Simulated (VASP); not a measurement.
# ScIn (P4/mmm) in VASP: further runs, part 2 of 2

VASP 6.6.1. Earlier steps stand in the parts before.

**3. Single point, r2SCAN, collinear spin (17.88 Å³/atom)**

This run uses another cell than the first one, of 17.88 Å³/atom.

Input file POSCAR:

```
ScIn
1.0
    2.9659228890      0.0000000000      0.0000000000
    0.0000000000      2.9659228890      0.0000000000
    0.0000000000      0.0000000000      4.0657861297
Sc In
1 1
Direct
    0.0000000000      0.0000000000      0.0000000000
    0.5000000000      0.5000000000      0.5000000000
```

Input file INCAR.step1:

```
ALGO = Normal ; EDIFF = 1E-4
ENCUT = 520 ; GGA = PE
ISMEAR = -1 ; ISPIN = 2
LASPH = True ; LCHARG = False
LMAXMIX = 4 ; LREAL = False
LWAVE = True ; MAGMOM = 1 0
NBANDS = 23 ; NELM = 150
PREC = Accurate ; SIGMA = 0.05
```

Input file INCAR.step2:

```
ALGO = Normal ; EDIFF = 1E-6
ENCUT = 520 ; ISIF = 2
ISMEAR = -1 ; ISPIN = 2
ISTART = 1 ; LASPH = True
LCHARG = False ; LMAXMIX = 4
LMIXTAU = True ; LORBIT = 11
LREAL = False ; LWAVE = False
MAGMOM = 1 0 ; METAGGA = R2SCAN
NBANDS = 23 ; NELM = 150
PREC = Accurate ; SIGMA = 0.05
```

Input file KPOINTS:

```
k-points
0
Gamma
  10 10 8
```

Potentials or basis: VASP PAW PBE potentials, release 64 (Sc_sv, In_d).

Started as:

```bash
cat potpaw_PBE.64/Sc_sv/POTCAR potpaw_PBE.64/In_d/POTCAR > POTCAR
cp INCAR.step1 INCAR
mpirun -np 1 vasp_std > vasp.out
cp INCAR.step2 INCAR
mpirun -np 1 vasp_std > vasp.out
```

OUTCAR:

```text
EDIFF = 1E-6
   ENCUT = 520
   ISIF = 2
   ISMEAR = -1
   ISPIN = 2
   ISTART = 1
   LASPH = True
   LORBIT = 11
   LREAL = False
   METAGGA = R2SCAN
   NELM = 150
   PREC = Accurate

 ion  position               nearest neighbor table
   1  0.000  0.000  0.000-   2 2.92   2 2.92   2 2.92   2 2.92   2 2.92   2 2.92   2 2.92   2 2.92

   2  0.500  0.500  0.500-   1 2.92   1 2.92   1 2.92   1 2.92   1 2.92   1 2.92   1 2.92   1 2.92

  LATTYP: Found a simple tetragonal cell.
 ALAT       =     2.9659228890
 C/A-ratio  =     1.3708333904

  Lattice vectors:

 A1 = (   2.9659228890,   0.0000000000,   0.0000000000)
 A2 = (   0.0000000000,   2.9659228890,   0.0000000000)
 A3 = (   0.0000000000,   0.0000000000,   4.0657861297)

Analysis of symmetry for initial positions (statically):
=====================================================================
 Subroutine PRICEL returns:
 Original cell was already a primitive cell.

 Routine SETGRP: Setting up the symmetry group for a
 simple tetragonal supercell.

 Subroutine GETGRP returns: Found 16 space group operations
 (whereof 16 operations were pure point group operations)
 out of a pool of 16 trial point group operations.

The static configuration has the point symmetry D_4h.

Analysis of symmetry for dynamics (positions and initial velocities):
=====================================================================
 Subroutine PRICEL returns:
 Original cell was already a primitive cell.

 Routine SETGRP: Setting up the symmetry group for a
 simple tetragonal supercell.

 Subroutine GETGRP returns: Found 16 space group operations
 (whereof 16 operations were pure point group operations)
 out of a pool of 16 trial point group operations.

The dynamic configuration has the point symmetry D_4h.

Analysis of structural, dynamic, and magnetic symmetry:
=====================================================================
[... 152 lines left out ...]
  ext. energy  EPLUGINS =         0.00000000
  ---------------------------------------------------
  free energy    TOTEN  =       -34.48786310 eV

  energy without entropy =      -34.47898442  energy(sigma->0) =      -34.48342376

 E-fermi :   9.1923     XC(G=0): -12.6725

 val. band max:        9.1876404975   @ k =   0.5000   0.1000   0.2500
 cond. band min:       9.1970732503   @ k =   0.2000   0.2000   0.3750
 fundamental gap:      0.0094327528
 Fermi energy:         9.1922989283

 spin component 1

 k-point     1 :       0.0000    0.0000    0.0000
  band No.  band energies     occupation
      1     -42.1603      1.00000
      2     -19.9047      1.00000
      3     -19.6242      1.00000
      4     -19.6242      1.00000
      5      -6.5089      1.00000
      6      -6.1593      1.00000
[... 613 lines left out ...]
     22      24.1016      0.00000
     23      27.1512      0.00000

 [... further k-points ...]

 spin component 2

 k-point     1 :       0.0000    0.0000    0.0000
  band No.  band energies     occupation
      1     -41.8068      1.00000
      2     -19.7023      1.00000
      3     -19.2108      1.00000
      4     -19.2108      1.00000
      5      -6.5010      1.00000
      6      -6.1614      1.00000
[... 613 lines left out ...]
     22      24.4321      0.00000
     23      27.3732      0.00000

 [... further k-points ...]

------------------------ aborting loop because EDIFF is reached ----------------------------------------

  FORCE on cell =-STRESS in cart. coord.  units (eV):
  Direction    XX          YY          ZZ          XY          YZ          ZX
  --------------------------------------------------------------------------------------
  -------------------------------------------------------------------------------------
  Total        5.6506855      5.6506855      6.0078459      0.0000000     -0.0000000      0.0000000
  in kB      253.1322512    253.1322512    269.1318680      0.0000000     -0.0000000      0.0000000
  external PRESSURE =     258.4654568 kB  Pullay stress =       0.0000000 kB

 VOLUME and BASIS-vectors are now :
 -----------------------------------------------------------------------------
  energy-cutoff  :      520.00
  volume of cell :       35.77
      direct lattice vectors                 reciprocal lattice vectors
     2.965922889  0.000000000  0.000000000     0.337163182  0.000000000  0.000000000
     0.000000000  2.965922889  0.000000000     0.000000000  0.337163182  0.000000000
     0.000000000  0.000000000  4.065786130     0.000000000  0.000000000  0.245954895

 POSITION                                       TOTAL-FORCE (eV/Angst)
 -----------------------------------------------------------------------------------
      0.00000      0.00000      0.00000         0.000000      0.000000      0.000000
      1.48296      1.48296      2.03289         0.000000      0.000000      0.000000
 -----------------------------------------------------------------------------------
    total drift:                                0.000000      0.000000     -0.000000

  FREE ENERGIE OF THE ION-ELECTRON SYSTEM (eV)
  ---------------------------------------------------
  free  energy   TOTEN  =       -34.4878631007 eV

  energy  without entropy=      -34.4789844237  energy(sigma->0) =      -34.48342376

 total charge

# of ion       s       p       d       tot
------------------------------------------
    1        2.216   6.176   1.263   9.655
    2        0.909   1.099   9.841  11.849
--------------------------------------------------
tot          3.125   7.275  11.104  21.504

 magnetization (x)

# of ion       s       p       d       tot
------------------------------------------
    1        0.020   0.019   0.335   0.373
    2       -0.009  -0.014   0.010  -0.013
--------------------------------------------------
tot          0.011   0.005   0.345   0.361
```

Wall time 7.4 min (1 thread of Intel Xeon Platinum 8259CL at 2.50GHz (Skylake/Cascade Lake), shared host); peak memory 0.26 GiB.

What came out:

- Free energy: -34.4879 eV
- Pressure: 25.8 GPa
- Net moment: 0.47 μB per cell
- Site moments: Sc +0.37; In -0.01 μB
- Valence electrons inside the program's atomic spheres: Sc 9.65; In 11.85

Caveat: the cell stands under pressure; a moment this small can come from the mesh or the smearing; the PAW data sets were made with another functional, which shifts forces and pressure a little; spin-orbit coupling is left out, which moves the levels of the heavy elements.

**4. Single point, r2SCAN, collinear spin**

This run uses another cell than the first one, of 17.88 Å³/atom.

POSCAR is that of step 3.

Input file INCAR.step1:

```
SYSTEM = ScIn
PREC     = Accurate       ! precision mode
ENCUT    = 520            ! plane-wave cutoff, eV
ISMEAR   = -1             ! smearing method
SIGMA    = 0.05           ! smearing width, eV
LREAL    = .FALSE.        ! projectors in reciprocal space
LASPH    = .TRUE.         ! aspherical terms in the spheres
NELM     = 150            ! most SCF steps
ISPIN    = 2              ! spin polarisation
MAGMOM   = 1 0            ! initial moments
LMAXMIX  = 4              ! l up to which the mixer works
NBANDS   = 23             ! bands
GGA      = PE             ! functional
ALGO     = Normal         ! electronic algorithm
EDIFF    = 1E-4           ! SCF threshold, eV
LWAVE    = .TRUE.         ! write WAVECAR
LCHARG   = .FALSE.        ! write CHGCAR
```

Input file INCAR.step2:

```
SYSTEM = ScIn
PREC     = Accurate       ! precision mode
ENCUT    = 520            ! plane-wave cutoff, eV
EDIFF    = 1E-6           ! SCF threshold, eV
ISMEAR   = -1             ! smearing method
SIGMA    = 0.05           ! smearing width, eV
LREAL    = .FALSE.        ! projectors in reciprocal space
LASPH    = .TRUE.         ! aspherical terms in the spheres
NELM     = 150            ! most SCF steps
ALGO     = Normal         ! electronic algorithm
ISIF     = 2              ! what is computed and relaxed
LWAVE    = .FALSE.        ! write WAVECAR
LCHARG   = .TRUE.         ! write CHGCAR
ISPIN    = 2              ! spin polarisation
MAGMOM   = 1 0            ! initial moments
LORBIT   = 11             ! projections on sites
LMAXMIX  = 4              ! l up to which the mixer works
METAGGA  = R2SCAN         ! meta-GGA
LMIXTAU  = .TRUE.       
LELF     = .TRUE.         ! ELF
LVHAR    = .TRUE.       
NBANDS   = 23             ! bands
ISTART   = 1
```

Input file KPOINTS:

```
regular mesh
0
G
  10 10 8
  0 0 0
```

Started as:

```bash
cat potpaw_PBE.64/Sc_sv/POTCAR potpaw_PBE.64/In_d/POTCAR > POTCAR
cp INCAR.step1 INCAR
mpirun -np 1 vasp_std > vasp.out
cp INCAR.step2 INCAR
mpirun -np 1 vasp_std > vasp.out
```

It took 7.2 min on 1 thread of Intel Xeon Platinum 8259CL at 2.50GHz (Skylake/Cascade Lake), shared host; peak memory 0.27 GiB.

The run converged. Its results:

```yaml
Free_energy: -34.4879 eV
Pressure: 25.8 GPa
Net_moment: 0.47 μB per cell
Site_moments: Sc +0.37; In -0.01 μB
Valence_electrons_inside_the_program's_atomic_spheres: Sc 9.65; In 11.85
```

Stress tensor (GPa, compression positive):
```
25.31  0.00  0.00
 0.00 25.31  0.00
 0.00  0.00 26.91
```

Levels at points of the mesh, in eV from the Fermi level:
Spin up:
```csv
k point,band 10,band 11,band 12,band 13,band 14,band 15
"(0.00, 0.00, 0.00)",-10.41,-1.15,-0.74,-0.22,3.34,3.34
"(0.50, 0.00, 0.00)",-5.60,-5.20,-1.60,-0.18,2.37,3.44
"(0.50, 0.50, 0.00)",-3.63,-1.26,-1.26,1.00,1.10,1.10
"(0.00, 0.00, 0.50)",-8.68,-5.78,-0.81,1.56,2.31,2.31
"(0.50, 0.00, 0.50)",-5.79,-3.45,-1.73,-0.79,2.80,2.87
"(0.50, 0.50, 0.50)",-2.80,-2.80,-2.77,0.50,3.14,4.77
```
Spin down:
```csv
k point,band 10,band 11,band 12,band 13,band 14,band 15
"(0.00, 0.00, 0.00)",-10.33,-0.51,-0.16,0.68,3.52,3.52
"(0.50, 0.00, 0.00)",-5.59,-5.01,-1.45,0.86,2.45,3.63
"(0.50, 0.50, 0.00)",-3.68,-1.10,-1.10,1.18,1.38,1.38
"(0.00, 0.00, 0.50)",-8.69,-5.37,0.62,1.94,2.44,2.44
"(0.50, 0.00, 0.50)",-5.78,-3.42,-1.56,0.43,2.90,3.16
"(0.50, 0.50, 0.50)",-2.80,-2.67,-2.67,0.38,3.43,4.84
```

Caveat: the cell stands under pressure; a moment this small can come from the mesh or the smearing; the PAW data sets were made with another functional, which shifts forces and pressure a little; spin-orbit coupling is left out, which moves the levels of the heavy elements.
